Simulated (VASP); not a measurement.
# GaCo: molecular dynamics, part 3 of 3

Wanted: temperature and structure of GaCo along a short trajectory. The start is a cell from a database of measured crystal structures.

VASP 6.6.1, plane waves and PAW; the level of theory is named at each step.

So far. Step 2 (Relax the host): The run ended after 3 ionic steps, 0.022 eV below its first step, once forces and stress met EDIFFG = -0.02.

## (3) Molecular dynamics (continued)

Level of this step: PBEsol, spin-polarised from a ferromagnetic start; plane waves and PAW (Ga, Co) (VASP).

OUTCAR, selected parts (step 3):

```text
 Found      8 irreducible k-points:

   k-points           NKPTS =      8   k-points in BZ     NKDIM =      8   number of bands    NBANDS=    139

   dimension x,y,z NGX =    30 NGY =   30 NGZ =   30
   dimension x,y,z NGXF=    60 NGYF=   60 NGZF=   60

   ENCUT  =  230.0 eV  16.90 Ry    4.11 a.u.   9.93  9.93  9.93*2*pi/ulx,y,z

   NELECT =     192.0000    total number of electrons

 E-fermi :   7.8001

 spin component 1
 k-point     1 :       0.0000    0.0000    0.0000
  band No.  band energies     occupation
    ...
     94       7.5019      0.97903
     95       7.5182      0.97424
     96       7.5618      0.95569
     97       7.6472      0.87761
     98       7.6998      0.78467
     99       7.8849      0.25106
    100       7.9033      0.20926
    101       7.9223      0.17164
    102       9.1450      0.00000
    103      10.1399      0.00000
    ...

 k-point     2 :       0.5000    0.0000    0.0000
  band No.  band energies     occupation
    ...
     92       7.1083      0.99987
     93       7.1209      0.99984
     94       7.1872      0.99963
     95       7.5990      0.93031
     96       7.7903      0.53166
     97       7.9743      0.09585
     98       8.0195      0.05587
     99       8.0713      0.02947
    100       8.1396      0.01243
    101       8.2274      0.00405
    ...

 k-point     3 :       0.0000    0.5000    0.0000
  band No.  band energies     occupation
    ...
     92       7.0847      0.99990
     93       7.1227      0.99984
     94       7.1946      0.99959
     95       7.6254      0.90477
     96       7.7896      0.53374
     97       8.0282      0.05026
     98       8.0709      0.02961
     99       8.0990      0.02081
    100       8.1223      0.01549
    101       8.1877      0.00673
    ...

 k-point     4 :       0.0000    0.0000    0.5000
  band No.  band energies     occupation
    ...
     91       7.0878      0.99990
     92       7.1297      0.99982
     93       7.1468      0.99978
     94       7.1922      0.99960
     95       7.5514      0.96101
     96       7.8616      0.31169
     97       8.0027      0.06845
     98       8.0755      0.02796
     99       8.1238      0.01520
    100       8.1308      0.01391
    ...

  Total      -13.6483777    -14.0293125    -16.1567730      0.5149625     -0.4236863     -1.0846817
  in kB      -59.6344985    -61.2989350    -70.5945479      2.2500498     -1.8512326     -4.7393509
  external PRESSURE =     -63.8426605 kB  Pullay stress =       0.0000000 kB

  energy-cutoff  :      230.00
  volume of cell :      366.69
      direct lattice vectors                 reciprocal lattice vectors
     0.000000000  5.680954999  5.680954999    -0.088013371  0.088013371  0.088013371
     5.680954999  0.000000000  5.680954999     0.088013371 -0.088013371  0.088013371
     5.680954999  5.680954999  0.000000000     0.088013371  0.088013371 -0.088013371

 POSITION                                       TOTAL-FORCE (eV/Angst)
 -----------------------------------------------------------------------------------
      1.49305      1.34864      1.45583        -1.842148      1.634314     -0.572019
      1.62897      4.34954      4.23735        -1.852025     -0.558906     -0.041808
      4.26687      1.33672      4.28084         0.794955      0.356866      0.313981
      4.12711      4.25848      1.26613         1.866657     -0.413895      1.938446
      4.09275      4.38510      4.16759         1.732593     -0.677102      0.603450
      4.17496      4.22366      7.03318         0.288052     -0.268493      0.053401
      4.34398      7.08032      4.37851         0.112604      0.029711     -0.446637
      4.37013      6.92973      7.27479        -0.521292      1.849610     -1.276801
      7.18382      4.39472      4.04448        -0.506195     -1.342679      1.965862
      7.21121      4.12078      7.00553        -0.978400     -0.129999      0.854739
      7.14010      7.23315      4.44958        -1.246116     -1.571144     -1.173636
      6.85663      7.20389      7.19131         1.386824     -0.507587     -0.479645
      7.19931      7.21982      9.89655        -0.708542     -0.273026      0.218524
      7.03556      9.96411      7.13217         0.255029     -0.118039     -0.424170
      9.86633      6.91393      7.14403         1.661814      1.316528     -0.990675
      9.73212      9.98767     10.04031         2.458612      0.211521     -2.195111
      0.20347      5.64136      5.48918        -1.138849      0.665318      0.769410
     11.22303      8.53499      8.50158         0.843207     -0.361053      0.027891
      2.77686      0.15550      2.80461         0.632856     -1.240242      0.759073
      2.98834      8.50015      5.58418        -1.419328     -1.006724      1.037667
      2.78198      2.75145      3.01193         0.833981      0.453111     -1.657544
      8.56026      8.45411      5.65916         0.399151      0.579718      1.050929
      8.44782      5.76267      8.43025        -0.327855     -0.464210      0.206584
      2.84725      5.76852      5.75849         0.334088     -0.191217     -0.392002
      5.66652      2.96076      2.96104        -0.748855     -0.102814     -0.480151
      5.68646      2.84591      5.67134        -0.071576     -0.587517     -0.181712
      5.70781      5.73990      3.01102        -0.518203      0.394648     -1.081271
      5.71670      5.51981      5.76997        -0.036294      0.651863     -0.814796
      5.65080      5.42686      8.41361         0.638157      0.324799      1.335821
      5.76214      8.66240      5.59277        -0.814998      0.038760      0.643008
      8.45893      5.62411      5.70457        -0.653361      1.177555     -0.105502
      8.62083      8.48172      8.40981        -0.828474      0.114349      0.550281
 -----------------------------------------------------------------------------------
    total drift:                                0.026072     -0.015977      0.015590

  FREE ENERGIE OF THE ION-ELECTRON SYSTEM (eV)
  ---------------------------------------------------
  free  energy   TOTEN  =      -183.8445735683 eV

  energy  without entropy=     -183.4290126827  energy(sigma->0) =     -183.63679313

[... 11 further parts left out ...]
```

The magnetic state follows from one typed start and may not be the lowest.

The trajectory, sampled:

| time (fs) | T (K) | potential (meV/atom) |
| --- | --- | --- |
| 2.0 | 900 | 0.0 |
| 18.0 | 707 | 24.4 |
| 34.0 | 742 | 67.9 |
| 50.0 | 721 | 105.9 |
| 66.0 | 748 | 103.9 |
| 82.0 | 959 | 93.6 |
| 98.0 | 891 | 103.5 |
| 114.0 | 776 | 115.3 |
| 128.0 | 861 | 127.5 |
| 144.0 | 750 | 140.7 |
| 160.0 | 822 | 138.2 |
| 176.0 | 919 | 138.3 |
| 192.0 | 846 | 138.6 |
| 208.0 | 754 | 149.5 |
| 224.0 | 1091 | 121.3 |
| 240.0 | 1013 | 122.0 |

Mean square displacement at the end: Ga 0.040 Å², Co 0.030 Å².

Positions (Å) and forces (eV/Å) at 240.0 fs:

```xyz
32
Lattice="0.000 5.681 5.681 5.681 0.000 5.681 5.681 5.681 0.000" Properties=species:S:1:pos:R:3:forces:R:3 pbc="T T T"
Ga    1.493    1.349    1.456   -1.842    1.634   -0.572
Ga    1.629    4.350    4.237   -1.852   -0.559   -0.042
Ga    4.267    1.337    4.281    0.795    0.357    0.314
Ga    4.127    4.258    1.266    1.867   -0.414    1.938
Ga    4.093    4.385    4.168    1.733   -0.677    0.603
Ga    4.175    4.224    7.033    0.288   -0.268    0.053
Ga    4.344    7.080    4.379    0.113    0.030   -0.447
Ga    4.370    6.930    7.275   -0.521    1.850   -1.277
Ga    7.184    4.395    4.044   -0.506   -1.343    1.966
Ga    7.211    4.121    7.006   -0.978   -0.130    0.855
Ga    7.140    7.233    4.450   -1.246   -1.571   -1.174
Ga    6.857    7.204    7.191    1.387   -0.508   -0.480
Ga    7.199    7.220    9.897   -0.709   -0.273    0.219
Ga    7.036    9.964    7.132    0.255   -0.118   -0.424
Ga    9.866    6.914    7.144    1.662    1.317   -0.991
Ga    9.732    9.988   10.040    2.459    0.212   -2.195
Co    0.203    5.641    5.489   -1.139    0.665    0.769
Co   11.223    8.535    8.502    0.843   -0.361    0.028
Co    2.777    0.156    2.805    0.633   -1.240    0.759
Co    2.988    8.500    5.584   -1.419   -1.007    1.038
Co    2.782    2.751    3.012    0.834    0.453   -1.658
Co    8.560    8.454    5.659    0.399    0.580    1.051
Co    8.448    5.763    8.430   -0.328   -0.464    0.207
Co    2.847    5.769    5.758    0.334   -0.191   -0.392
Co    5.667    2.961    2.961   -0.749   -0.103   -0.480
Co    5.686    2.846    5.671   -0.072   -0.588   -0.182
Co    5.708    5.740    3.011   -0.518    0.395   -1.081
Co    5.717    5.520    5.770   -0.036    0.652   -0.815
Co    5.651    5.427    8.414    0.638    0.325    1.336
Co    5.762    8.662    5.593   -0.815    0.039    0.643
Co    8.459    5.624    5.705   -0.653    1.178   -0.106
Co    8.621    8.482    8.410   -0.828    0.114    0.550
```

This step gave:

```
electronic cycles                          : 518
electrons                                  : 192
mean temperature over the second half      : 872.4 K
mean potential energy over the second half : -5.732 eV/atom
```

Second half of the stage. The pair distribution g(r) by r; read off at these points:

| r (Å) | Ga-Ga | Ga-Co | Co-Co |
| --- | --- | --- | --- |
| 0.04 | 0 | 0 | 0 |
| 0.21 | 0 | 0 | 0 |
| 0.47 | 0 | 0 | 0 |
| 0.64 | 0 | 0 | 0 |
| 0.90 | 0 | 0 | 0 |
| 1.07 | 0 | 0 | 0 |
| 1.24 | 0 | 0 | 0 |
| 1.50 | 0 | 0 | 0 |
| 1.67 | 0 | 0 | 0 |
| 1.84 | 0 | 0 | 0 |
| 2.10 | 0 | 0.07 | 0 |
| 2.27 | 0 | 3.05 | 0 |
| 2.53 | 0.388 | 5.29 | 0.458 |
| 2.70 | 2.09 | 1.51 | 3.21 |
| 2.87 | 3.43 | 0.263 | 2.13 |
| 3.13 | 0.462 | 0 | 1.01 |
| 3.30 | 0.024 | 0 | 0.155 |
| 3.47 | 0 | 0 | 0.044 |
| 3.73 | 0.823 | 0 | 1.09 |
| 3.90 | 2.91 | 0 | 2.59 |
| 4.16 | 2.43 | 0.013 | 2.36 |
| 4.33 | 0.554 | 0.331 | 0.785 |
| 4.50 | 0.048 | 2.28 | 0.057 |
| 4.76 | 1.10 | 4.09 | 1.17 |
| 4.84 | 1.62 | 3.31 | 1.37 |
| 4.93 | 1.28 | 1.93 | 1.31 |
| 5.10 | 0.634 | 0.3 | 0.716 |
| 5.36 | 0.185 | 0.009 | 0.244 |
| 5.53 | 0.696 | 0 | 0.563 |
| 5.61 | 0.802 | 0.007 | 0.802 |
| 5.79 | 0.739 | 0.123 | 0.757 |
| 5.96 | 0.217 | 0.953 | 0.625 |

Beyond half the shortest lattice vector, 4.0 Å, g(r) counts periodic images.

From every step, with the plain mean of all displacements taken off; figures from the saved frames alone differ a little. Table of mean square displacement by time:

| time (fs) | Ga (Å²) | Co (Å²) |
| --- | --- | --- |
| 5 | 8.0e-4 | 6.5e-4 |
| 10 | 0.0027 | 0.0024 |
| 15 | 0.00485 | 0.0053 |
| 20 | 0.0063 | 0.0091 |
| 25 | 0.0081 | 0.0127 |
| 30 | 0.0106 | 0.0155 |
| 35 | 0.0136 | 0.0189 |
| 40 | 0.0165 | 0.0218 |
| 45 | 0.0196 | 0.0237 |
| 50 | 0.0222 | 0.0246 |
| 55 | 0.0233 | 0.0246 |
| 60 | 0.0234 | 0.0248 |
| 65 | 0.0229 | 0.0247 |
| 70 | 0.0212 | 0.0247 |
| 75 | 0.0207 | 0.0246 |
| 80 | 0.0205 | 0.0248 |
| 85 | 0.0209 | 0.0268 |
| 90 | 0.0215 | 0.0293 |
| 95 | 0.0232 | 0.0319 |
| 100 | 0.0252 | 0.0343 |
| 105 | 0.0272 | 0.0359 |
| 110 | 0.0296 | 0.037 |
| 115 | 0.0313 | 0.0392 |
| 120 | 0.0324 | 0.0409 |
| 125 | 0.0326 | 0.0418 |
| 130 | 0.0319 | 0.044 |
| 135 | 0.0319 | 0.0467 |
| 140 | 0.0337 | 0.0495 |
| 145 | 0.0352 | 0.0517 |
| 150 | 0.0351 | 0.0528 |
| 155 | 0.0343 | 0.0524 |
| 160 | 0.0332 | 0.0518 |
| 165 | 0.0330 | 0.0522 |
| 170 | 0.0335 | 0.0522 |
| 175 | 0.0336 | 0.0525 |
| 180 | 0.0352 | 0.0523 |
| 185 | 0.0365 | 0.0520 |
| 190 | 0.0375 | 0.0522 |
| 195 | 0.0381 | 0.0513 |
| 200 | 0.039 | 0.0497 |
| 205 | 0.0392 | 0.0471 |
| 210 | 0.0392 | 0.0436 |
| 215 | 0.0383 | 0.0401 |
| 220 | 0.0374 | 0.0368 |
| 225 | 0.0357 | 0.0343 |
| 230 | 0.0374 | 0.0321 |
| 235 | 0.0395 | 0.0306 |

## (4) Summary of results

```yaml
stage_1_andersen_900_to_900_k: mean temperature over the second half 872 K
```

In words: Over the second half of the last stage the temperature averages 872 K, against a target of 900 K at its end. The stage lasts 238 fs, and over its second half the mean square displacements average 0.036 Å² for Ga and 0.046 Å² for Co. In the last stage all atoms vibrate about fixed places. The run is short and the cell small, so averages carry sampling noise and a crystal can overheat past its melting point. Pair distances beyond half the cell's width count periodic images.

Measured cost of the runs behind these results (VASP, PBEsol, spin-polarised, GaCo), all on 4 MPI ranks of Intel Xeon Platinum 8488C (Sapphire Rapids), shared host:

| run | atoms | k-mesh | cutoff | wall time |
| --- | --- | --- | --- | --- |
| cell relaxation | 2 | 11×11×11 | 350 eV | 16 s |
| dynamics of 120 steps | 32 | 2×2×2 | 230 eV | 46 min |

[Lines on the potential files, build, host, timing and source positions are cut from VASP's logs without a mark.]

[Logs are printed without paths, hosts, clocks, repeated set-up lines and the standing remarks that a program may print on its own settings, such as how far it seeks lower states.]

[Hosts, paths, dates, database ids (printed as entryN), source tags and the programs' standing remarks are cut or masked in the printed files.]

[Runs that stopped without an error message from VASP are left out.]
